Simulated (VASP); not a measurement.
**TiOs: cell size against the level of theory**

How close do the usual functionals, with and without dispersion, come to the cell of TiOs? The levels: PBEsol, LDA, PBE, r2SCAN and PBEsol + D3(BJ). The start is a cell from a database of measured crystal structures.

Method: PBEsol; plane waves and PAW (Ti_sv, Os), in the first sound run; inputs show where later runs differ, in VASP 6.6.1.

Most raw output is cut from this account.

### 1. The starting structure

Before any relaxation, the start is as follows. The structure is cubic, space group Pm-3m (No. 221). The conventional cell has a = 3.080 Å, b = 3.080 Å, c = 3.080 Å, α = 90.00°, β = 90.00°, γ = 90.00°. Nearest to Ti lie 8 Os at 2.67 Å. Nearest to Os lie 8 Ti at 2.67 Å. Farther neighbours are not listed.

As a file:

```cif
data_structure
_symmetry_space_group_name_H-M 'Pm-3m'
_symmetry_Int_Tables_number 221
_cell_length_a 3.0800
_cell_length_b 3.0800
_cell_length_c 3.0800
_cell_angle_alpha 90.000
_cell_angle_beta 90.000
_cell_angle_gamma 90.000
_cell_volume 29.22
loop_
_atom_site_label
_atom_site_type_symbol
_atom_site_symmetry_multiplicity
_atom_site_Wyckoff_symbol
_atom_site_fract_x
_atom_site_fract_y
_atom_site_fract_z
_atom_site_occupancy
Ti1 Ti 1 b 0.50000 0.50000 0.50000 1
Os1 Os 1 a 0.00000 0.00000 0.00000 1
```

### 2. Relaxation with PBEsol

Properties are meant for the cell that this level of theory prefers, so cell and atoms are relaxed first (ISIF = 3) until forces and stress are small; EDIFFG sets the threshold. PBEsol restores the gradient expansion of exchange and is tuned for the cells of solids.

The input, INCAR:

```
SYSTEM = TiOs
PREC = Accurate
ENCUT = 520
EDIFF = 1E-06
NELM = 100
ISMEAR = -1
SIGMA = 0.05
LREAL = .FALSE.
ALGO = Normal
GGA = PS
NBANDS = 16
LASPH = .TRUE.
LORBIT = 11
LWAVE = .FALSE.
LCHARG = .FALSE.
KPAR = 2
IBRION = 2
NSW = 60
ISIF = 3
EDIFFG = -0.01
```

The input, POSCAR:

```
TiOs
1.0
    3.0800000000      0.0000000000      0.0000000000
    0.0000000000      3.0800000000      0.0000000000
    0.0000000000      0.0000000000      3.0800000000
Ti Os
1 1
Direct
    0.5000000000      0.5000000000      0.5000000000
    0.0000000000      0.0000000000      0.0000000000
```

The input, KPOINTS:

```
Automatic mesh
0
Gamma
6 6 6
0 0 0
```

PAW data sets: Ti_sv and Os (PBE family, release 64).

On the command line:

```bash
$ mpirun -np 2 vasp_std
```

It took 33 s on 2 MPI ranks of AMD EPYC 7R43, shared host; peak memory 0.22 GiB; 62 s of CPU time.

The k-mesh is coarse for a metal. The PAW data sets were made with PBE, which is usual practice but a small mismatch for other functionals. The run keeps the 48 symmetry operations of its start, so it cannot find a distortion of lower symmetry.

Relaxation path:

```csv
step,energy less that of the first step (eV),largest force (eV/Å),pressure (GPa),volume (Å³)
1,0.0000,0.0000,-4.72,29.22
2,0.0431,0.0000,13.46,27.44
3,-0.0077,0.0000,-0.07,28.71
```

```csv
"conventional cell, symmetrised",before,after,change
a (Å),3.080,3.062,-0.6 %
b (Å),3.080,3.062,-0.6 %
c (Å),3.080,3.062,-0.6 %
volume (Å³/atom),14.61,14.35,-1.8 %
```

Final coordinates:

```xyz
2
Lattice="3.0619 0.0000 0.0000 0.0000 3.0619 0.0000 0.0000 0.0000 3.0619" Properties=species:S:1:pos:R:3 pbc="T T T"
Ti    1.5309    1.5309    1.5309
Os    0.0000    0.0000    0.0000
```

Numbers from this step:

- electrons: 20
- bands: 16
- irreducible k-points: 20
- symmetry operations: 48
- free energy (TOTEN): -22.01 eV
- energy at zero smearing: -22.01 eV
- Fermi energy: 9.577 eV
- pressure: -0.06930 GPa
- metallic: yes
- SCF cycles over all ionic steps: 37

It ends with forces that vanish by symmetry and a pressure of -0.07 GPa. The volume lies -1.8 % from that of the database's start, which holds the thermal and zero-point expansion of its experiment. The conventional cell has a = 3.062 Å.

### 3. Relaxation with LDA

This step: LDA; plane waves and PAW (Ti_sv, Os) (VASP 6.6.1).

LDA, the lowest rung, knows the local density alone.

Edit INCAR of step 2 so:

```diff
@@ -9,3 +9,3 @@
 ALGO = Normal
-GGA = PS
+GGA = CA
 NBANDS = 16
```

POSCAR is that of step 2.

KPOINTS is that of step 2.

On the command line:

```bash
$ mpirun -np 2 vasp_std
```

Run time: 37 s. Hardware: 2 MPI ranks; peak memory 0.21 GiB.

The PAW data sets were made with PBE, though LDA sets exist; this is a small mismatch.

The steps of the relaxation:

```csv
step,energy less that of the first step (eV),largest force (eV/Å),pressure (GPa),volume (Å³)
1,0.0000,0.0000,-8.96,29.22
2,0.1727,0.0000,29.49,25.90
3,-0.0280,0.0000,-0.33,28.28
4,-0.0280,0.0000,-0.08,28.25
```

```csv
"conventional cell, symmetrised",before,after,change
a (Å),3.080,3.046,-1.1 %
b (Å),3.080,3.046,-1.1 %
c (Å),3.080,3.046,-1.1 %
volume (Å³/atom),14.61,14.12,-3.3 %
```

The relaxed structure:

```xyz
2
Lattice="3.0455 0.0000 0.0000 0.0000 3.0455 0.0000 0.0000 0.0000 3.0455" Properties=species:S:1:pos:R:3 pbc="T T T"
Ti    1.5228    1.5228    1.5228
Os    0.0000    0.0000    0.0000
```

This step gave:

```yaml
free_energy_toten: -22.77 eV
energy_at_zero_smearing: -22.77 eV
fermi_energy: 9.708 eV
pressure: -0.07872 GPa
scf_cycles_over_all_ionic_steps: 47
```

It ends at 14.12 Å³/atom, -3.3 % from the start, with -0.08 GPa left. The conventional cell has a = 3.046 Å.

### 4. Relaxation with PBE

This step: PBE; plane waves and PAW (Ti_sv, Os) (VASP 6.6.1).

PBE, the usual starting point, adds the gradient of the density.

Edit INCAR of step 3 so:

```diff
@@ -9,3 +9,3 @@
 ALGO = Normal
-GGA = CA
+GGA = PE
 NBANDS = 16
```

POSCAR is that of step 3.

KPOINTS is that of step 3.

On the command line:

```bash
$ mpirun -np 2 vasp_std
```

The job ended after 30 s (2 MPI ranks; peak memory 0.22 GiB; 57 s of CPU time).

The steps of the relaxation:

```csv
step,energy less that of the first step (eV),largest force (eV/Å),pressure (GPa),volume (Å³)
1,0.0000,0.0000,3.32,29.22
2,0.0167,0.0000,-7.06,30.52
3,-0.0040,0.0000,-0.04,29.61
```

```csv
"conventional cell, symmetrised",before,after,change
a (Å),3.080,3.094,+0.4 %
b (Å),3.080,3.094,+0.4 %
c (Å),3.080,3.094,+0.4 %
volume (Å³/atom),14.61,14.80,+1.3 %
```

The relaxed structure:

```xyz
2
Lattice="3.0936 0.0000 0.0000 0.0000 3.0936 0.0000 0.0000 0.0000 3.0936" Properties=species:S:1:pos:R:3 pbc="T T T"
Ti    1.5468    1.5468    1.5468
Os    0.0000    0.0000    0.0000
```

It ends at 14.80 Å³/atom, +1.3 % from the start, with -0.04 GPa left. The conventional cell has a = 3.094 Å.

### 5. Relaxation with r2SCAN

This step: r2SCAN; plane waves and PAW (Ti_sv, Os) (VASP 6.6.1).

r2SCAN adds the kinetic-energy density, costs more than a GGA and is run with LASPH.

Edit INCAR of step 4 so:

```diff
@@ -9,5 +9,5 @@
 ALGO = Normal
-GGA = PE
+METAGGA = R2SCAN
+LASPH = .TRUE.
 NBANDS = 16
-LASPH = .TRUE.
 LORBIT = 11
```

POSCAR is that of step 4.

KPOINTS is that of step 4.

On the command line:

```bash
$ mpirun -np 2 vasp_std
```

Wall time 2.1 min (2 MPI ranks); peak memory 0.24 GiB.

Relaxation path:

```csv
step,energy less that of the first step (eV),largest force (eV/Å),pressure (GPa),volume (Å³)
1,0.0000,0.0000,1.14,29.22
2,0.0024,0.0000,-2.82,29.66
3,-0.0004,0.0000,0.02,29.34
```

```csv
"conventional cell, symmetrised",before,after,change
a (Å),3.080,3.084,+0.1 %
b (Å),3.080,3.084,+0.1 %
c (Å),3.080,3.084,+0.1 %
volume (Å³/atom),14.61,14.67,+0.4 %
```

The relaxed structure:

```xyz
2
Lattice="3.0842 0.0000 0.0000 0.0000 3.0842 0.0000 0.0000 0.0000 3.0842" Properties=species:S:1:pos:R:3 pbc="T T T"
Ti    1.5421    1.5421    1.5421
Os    0.0000    0.0000    0.0000
```

It ends at 14.67 Å³/atom, +0.4 % from the start, with 0.02 GPa left. The conventional cell has a = 3.084 Å.

### 6. Relaxation with PBEsol + D3(BJ)

This step: PBEsol with D3(BJ); plane waves and PAW (Ti_sv, Os) (VASP 6.6.1).

A dispersion term adds the long-range attraction that semilocal functionals lack. D3 with Becke-Johnson damping keeps a finite attraction at short range.

Edit INCAR of step 5 so:

```diff
@@ -9,5 +9,6 @@
 ALGO = Normal
-METAGGA = R2SCAN
+GGA = PS
+IVDW = 12
+NBANDS = 16
 LASPH = .TRUE.
-NBANDS = 16
 LORBIT = 11
```

POSCAR is that of step 5.

KPOINTS is that of step 5.

On the command line:

```bash
$ mpirun -np 2 vasp_std
```

The job ended after 70 s (2 MPI ranks; peak memory 0.26 GiB).

Dispersion corrections of this kind ignore metallic screening and tend to overbind metals.

It ends at 13.95 Å³/atom, -4.5 % from the start, with -0.01 GPa left. The conventional cell has a = 3.033 Å. Against plain PBEsol, the dispersion term moves a by -0.9 %.

### 7. The cells as a table

This step: relaxed cells at several levels; plane waves and PAW (VASP 6.6.1).

No new run; the numbers come from the runs before.

Lengths are those of the conventional cell; cost is the wall time of each run, as given at its step, times its ranks, without the set-up around it. Results by level, by row:

```csv
level,volume (Å³/atom),change from the start (%),a (Å),cost (core minutes)
PBEsol,14.35,-1.8,3.062,1.1
LDA,14.12,-3.3,3.046,1.23
PBE,14.8,1.3,3.094,1
r2SCAN,14.67,0.4,3.084,4.17
PBEsol + D3(BJ),13.95,-4.5,3.033,2.33
```

### 8. Outcome

| Property | Result |
| --- | --- |
| volume, PBEsol | 14.35 Å³/atom |
| volume, LDA | 14.12 Å³/atom |
| volume, PBE | 14.80 Å³/atom |
| volume, r2SCAN | 14.67 Å³/atom |
| volume, PBEsol + D3(BJ) | 13.95 Å³/atom |

**Reading.** For TiOs the levels give volumes between 13.95 Å³/atom (PBEsol + D3(BJ)) and 14.80 Å³/atom (PBE), a spread of 6.1 %, while the cost of the finished runs spans a factor of 4.2. Against the volume of the start, a cell from experiment, r2SCAN comes nearest (+0.4 %) and PBEsol + D3(BJ) lies farthest (-4.5 %); thermal expansion is in that cell alone. Within 2 % of it: PBEsol, PBE and r2SCAN. The costs hold the number of ionic steps as well as the price of the functional. Adding D3(BJ) to PBEsol changes the volume by -2.8 % (a by -0.9 %). Pairwise corrections of the D and TS kind ignore the screening in a metal, so they may overbind here. Within 0.02 Å all end in space group Pm-3m; the runs can't lower the symmetry of the start. The k-sampling is coarse for a metal, so the Fermi level, pressures and the shape of the cell carry errors. Spin-orbit coupling is left out. Each is a single relaxation on the plane waves of the start cell, so larger changes of volume carry a basis-set error that was not tested here. Zero-point and thermal expansion are not included.

[Lines on the potential files, build, host, timing and source positions are cut from VASP's logs without a mark.]

[Logs are printed without paths, hosts, clocks, repeated set-up lines and the standing remarks that a program may print on its own settings, such as how far it seeks lower states.]

[Hosts, paths, dates, database ids (printed as entryN), source tags and the programs' standing remarks are cut or masked in the printed files.]

[A measured line is paired with the nearest computed mode of its activity, which favours agreement.]

[In band tables of VASP the shares of atoms and orbitals are scaled to a sum of 1 inside the atoms' spheres.]
